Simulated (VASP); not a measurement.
# Lattice vibrations of CsPbCl3, part 2 of 4

How does the lattice of CsPbCl3 vibrate? The start is a cell from a database of measured crystal structures.

VASP 6.6.1; PBEsol; plane waves and PAW (Pb_d, Cs_sv, Cl).

So far. Step 2 (Relax the host): The run ended after 2 ionic steps, 0.001 eV below its first step, once forces and stress met EDIFFG = -0.02. The relaxed cell has a = 5.613 Å (conventional setting).

**3. Tight relaxation**

Force constants are second derivatives, so residual forces and stress must first be far smaller than in an ordinary relaxation. Mesh or cutoff differ from the step before, as the input shows, which can move the cell too.

The input, INCAR:

```
SYSTEM = CsPbCl3
PREC = Accurate
ENCUT = 350
EDIFF = 1E-08
NELM = 120
ISMEAR = 0
SIGMA = 0.05
LREAL = .FALSE.
ALGO = Fast
GGA = PS
NBANDS = 28
LORBIT = 11
LWAVE = .FALSE.
LCHARG = .FALSE.
KPAR = 4
LASPH = .TRUE.
IBRION = 1
NSW = 30
ISIF = 3
EDIFFG = -0.002
POTIM = 0.4
```

The input, POSCAR:

```
CsPbCl3
1.0
    5.6132470442      0.0000000000      0.0000000000
    0.0000000000      5.6132470442      0.0000000000
    0.0000000000      0.0000000000      5.6132470442
Pb Cs Cl
1 1 3
Direct
    0.5000000000      0.5000000000      0.5000000000
    0.0000000000      0.0000000000      0.0000000000
    0.5000000000      0.0000000000      0.5000000000
    0.0000000000      0.5000000000      0.5000000000
    0.5000000000      0.5000000000      0.0000000000
```

The input, KPOINTS:

```
Automatic mesh
0
Gamma
5 5 5
0 0 0
```

Potentials, in the order of the species: Pb_d, Cs_sv and Cl (PBE family, release 64).

Run with:

```bash
$ mpirun -np 4 vasp_std
```

What it wrote:

```text
[banner, memory and clock lines left out]
running    4 mpi-ranks, on    1 nodes
 distrk:  each k-point on    1 cores,    4 groups
 distr:  one band on    1 cores,    1 groups

 POSCAR found type information on POSCAR PbCsCl
 POSCAR found :  3 types and       5 ions
 [... a notice as in an earlier step ...]

 LDA part: xc-table for (Slater+PW92), standard interpolation
 POSCAR, INCAR and KPOINTS ok, starting setup
 FFT: planning ... GRIDC
 FFT: planning ... GRID_SOFT
 FFT: planning ... GRID
 WAVECAR not read
 entering main loop
       N       E                     dE             d eps       ncg     rms          rms(c)
DAV:   1     0.348666492001E+03    0.34867E+03   -0.15816E+04   560   0.106E+03
DAV:   2     0.182668994485E+02   -0.33040E+03   -0.32095E+03   724   0.291E+02
DAV:   3    -0.176940366855E+02   -0.35961E+02   -0.35759E+02   656   0.106E+02
DAV:   4    -0.190651689687E+02   -0.13711E+01   -0.13688E+01   784   0.274E+01
DAV:   5    -0.190949128976E+02   -0.29744E-01   -0.29731E-01   748   0.297E+00    0.536E+00
RMM:   6    -0.184144784133E+02    0.68043E+00   -0.12167E+00   580   0.477E+00    0.311E+00
RMM:   7    -0.183931806542E+02    0.21298E-01   -0.94992E-01   611   0.369E+00    0.169E+00
RMM:   8    -0.184028516273E+02   -0.96710E-02   -0.13575E-01   658   0.289E+00    0.537E-01
RMM:   9    -0.183935342166E+02    0.93174E-02   -0.40757E-02   662   0.122E+00    0.169E-01
RMM:  10    -0.183944222279E+02   -0.88801E-03   -0.95897E-03   692   0.562E-01    0.901E-02
RMM:  11    -0.183946989393E+02   -0.27671E-03   -0.14590E-03   657   0.226E-01    0.625E-02
RMM:  12    -0.183946992141E+02   -0.27482E-06   -0.31596E-04   615   0.103E-01    0.161E-02
RMM:  13    -0.183947068614E+02   -0.76473E-05   -0.77280E-05   730   0.517E-02    0.509E-03
RMM:  14    -0.183947083771E+02   -0.15156E-05   -0.13055E-05   712   0.198E-02    0.861E-03
RMM:  15    -0.183947087031E+02   -0.32599E-06   -0.31678E-06   655   0.970E-03    0.360E-03
RMM:  16    -0.183947090012E+02   -0.29811E-06   -0.78089E-07   671   0.476E-03    0.604E-04
RMM:  17    -0.183947089974E+02    0.38099E-08   -0.20623E-07   600   0.288E-03    0.277E-04
RMM:  18    -0.183947090002E+02   -0.28704E-08   -0.42615E-08   413   0.133E-03
   1 F= -.18394709E+02 E0= -.18394709E+02  d E =-.183947E+02
 BRION: g(F)=  0.000E+00 g(S)=  0.142E-03
 bond charge predicted
       N       E                     dE             d eps       ncg     rms          rms(c)
DAV:   1    -0.183959633945E+02   -0.12544E-02   -0.30534E-02   768   0.180E+00    0.192E-01
RMM:   2    -0.183949314734E+02    0.10319E-02   -0.19228E-03   560   0.365E-01    0.673E-02
RMM:   3    -0.183947858320E+02    0.14564E-03   -0.10243E-03   576   0.228E-01    0.320E-02
RMM:   4    -0.183947955921E+02   -0.97601E-05   -0.12284E-04   635   0.900E-02    0.133E-02
RMM:   5    -0.183948009504E+02   -0.53584E-05   -0.28934E-05   672   0.338E-02    0.447E-03
RMM:   6    -0.183948011330E+02   -0.18251E-06   -0.88886E-06   721   0.178E-02    0.514E-03
RMM:   7    -0.183948016744E+02   -0.54144E-06   -0.10382E-06   635   0.678E-03    0.208E-03
RMM:   8    -0.183948019102E+02   -0.23582E-06   -0.31182E-07   590   0.322E-03    0.539E-04
RMM:   9    -0.183948018127E+02    0.97545E-07   -0.50011E-08   470   0.176E-03    0.210E-04
RMM:  10    -0.183948018055E+02    0.71418E-08   -0.14010E-08   346   0.118E-03
   2 F= -.18394802E+02 E0= -.18394802E+02  d E =-.928053E-04
 BRION: g(F)=  0.133E-65 g(S)=  0.160E-04 retain N=  1 mean eig= 1.51
 eig:   1.505
 bond charge predicted
       N       E                     dE             d eps       ncg     rms          rms(c)
DAV:   1    -0.183951107539E+02   -0.30894E-03   -0.78072E-03   788   0.913E-01    0.972E-02
RMM:   2    -0.183948440292E+02    0.26672E-03   -0.49283E-04   560   0.185E-01    0.340E-02
RMM:   3    -0.183948070717E+02    0.36958E-04   -0.26166E-04   575   0.115E-01    0.162E-02
RMM:   4    -0.183948107577E+02   -0.36860E-05   -0.31267E-05   641   0.454E-02    0.681E-03
RMM:   5    -0.183948128439E+02   -0.20862E-05   -0.68516E-06   672   0.164E-02    0.225E-03
RMM:   6    -0.183948128456E+02   -0.17753E-08   -0.21450E-06   704   0.874E-03    0.245E-03
RMM:   7    -0.183948131147E+02   -0.26902E-06   -0.25469E-07   619   0.345E-03    0.103E-03
RMM:   8    -0.183948132380E+02   -0.12330E-06   -0.84117E-08   472   0.165E-03    0.276E-04
RMM:   9    -0.183948131830E+02    0.54924E-07   -0.12078E-08   345   0.109E-03    0.916E-05
RMM:  10    -0.183948131824E+02    0.65575E-09   -0.60460E-09   340   0.844E-04
   3 F= -.18394813E+02 E0= -.18394813E+02  d E =-.113769E-04
 BRION: g(F)=  0.424E-65 g(S)=  0.146E-09 retain N=  1 mean eig= 1.50
 eig:   1.501
 reached required accuracy - stopping structural energy minimisation
```

The job ended after 32 s (4 MPI ranks of AMD EPYC 7R43, shared host; peak memory 0.78 GiB).

OUTCAR, selected parts (step 3):

```text
  LATTYP: Found a simple cubic cell.
 ALAT       =     5.6132470442

The static configuration has the point symmetry O_h .

 Found     10 irreducible k-points:

   ENCUT  =  350.0 eV  25.72 Ry    5.07 a.u.   8.56  8.56  8.56*2*pi/ulx,y,z

   NELECT =      44.0000    total number of electrons

 E-fermi :   1.3329

 k-point     1 :       0.0000    0.0000    0.0000
  band No.  band energies     occupation
    ...
     18      -0.9389      2.00000
     19      -0.9389      2.00000
     20      -0.8307      2.00000
     21      -0.8307      2.00000
     22      -0.8307      2.00000
     23       4.9049      0.00000
     24       5.9043      0.00000
     25       5.9043      0.00000
     26       6.8060      0.00000
     27       6.8060      0.00000
    ...

 k-point     2 :       0.2000    0.0000    0.0000
  band No.  band energies     occupation
    ...
     18      -0.9744      2.00000
     19      -0.9744      2.00000
     20      -0.8695      2.00000
     21      -0.8695      2.00000
     22      -0.8038      2.00000
     23       5.2667      0.00000
     24       6.1641      0.00000
     25       6.1817      0.00000
     26       6.8003      0.00000
     27       6.9097      0.00000
    ...

  Total        0.0000793      0.0000793      0.0000793      0.0000000      0.0000000     -0.0000000
  in kB        0.0007205      0.0007205      0.0007205      0.0000000      0.0000000     -0.0000000
  external PRESSURE =       0.0007205 kB  Pullay stress =       0.0000000 kB

  energy-cutoff  :      350.00
  volume of cell :      176.38
      direct lattice vectors                 reciprocal lattice vectors
     5.608138790 -0.000000000 -0.000000000     0.178312277  0.000000000  0.000000000
    -0.000000000  5.608138790 -0.000000000     0.000000000  0.178312277  0.000000000
    -0.000000000 -0.000000000  5.608138790     0.000000000  0.000000000  0.178312277

 POSITION                                       TOTAL-FORCE (eV/Angst)
 -----------------------------------------------------------------------------------
      2.80407      2.80407      2.80407        -0.000000     -0.000000      0.000000
     -0.00000      0.00000      0.00000         0.000000      0.000000      0.000000
      2.80407     -0.00000      2.80407         0.000000      0.000000      0.000000
     -0.00000      2.80407      2.80407         0.000000      0.000000      0.000000
      2.80407      2.80407     -0.00000         0.000000      0.000000      0.000000
 -----------------------------------------------------------------------------------
    total drift:                                0.000000      0.000000      0.000000

  FREE ENERGIE OF THE ION-ELECTRON SYSTEM (eV)
  ---------------------------------------------------
  free  energy   TOTEN  =       -18.3948131824 eV

  energy  without entropy=      -18.3948131824  energy(sigma->0) =      -18.39481318

 total charge
# of ion       s       p       d       tot
------------------------------------------
    1        1.503   0.455   9.857  11.815
    2        1.849   4.703   0.012   6.564
    3        1.591   3.494   0.000   5.085
    4        1.591   3.494   0.000   5.085
    5        1.591   3.494   0.000   5.085
--------------------------------------------------
tot          8.124  15.641   9.868  33.633

[... 4 parts as in an earlier step ...]

[... 7 further parts left out ...]
```

CONTCAR:

```
CsPbCl3
   1.00000000000000
     5.6081387903876605   -0.0000000000000000   -0.0000000000000000
    -0.0000000000000000    5.6081387903876605   -0.0000000000000000
    -0.0000000000000000   -0.0000000000000000    5.6081387903876605
  Pb              Cs              Cl
     1     1     3
Direct
     0.5000000000000000    0.5000000000000000    0.5000000000000000
    -0.0000000000000000    0.0000000000000000    0.0000000000000000
     0.5000000000000000    0.0000000000000000    0.5000000000000000
     0.0000000000000000    0.5000000000000000    0.5000000000000000
     0.5000000000000000    0.5000000000000000    0.0000000000000000
```

Little changed from the start: no atom moved by 0.005 Å and no cell edge by 0.1 %.

This step gave:

- electronic cycles: 38
- free energy (TOTEN): -18.39 eV
- Fermi energy: 1.333 eV
- pressure: 7.21e-5 GPa
- gap on the k-mesh: 2.865 eV
- least direct gap on the k-mesh: 2.865 eV

The run ended after 3 ionic steps, 0.000 eV below its first step, once forces and stress met EDIFFG = -0.002.

(Part 2 of 4 ends here.)

[Lines on the potential files, build, host, timing and source positions are cut from VASP's logs without a mark.]

[Logs are printed without paths, hosts, clocks, repeated set-up lines and the standing remarks that a program may print on its own settings, such as how far it seeks lower states.]

[Hosts, paths, dates, database ids (printed as entryN), source tags and the programs' standing remarks are cut or masked in the printed files.]

[Runs that stopped without an error message from VASP are left out.]
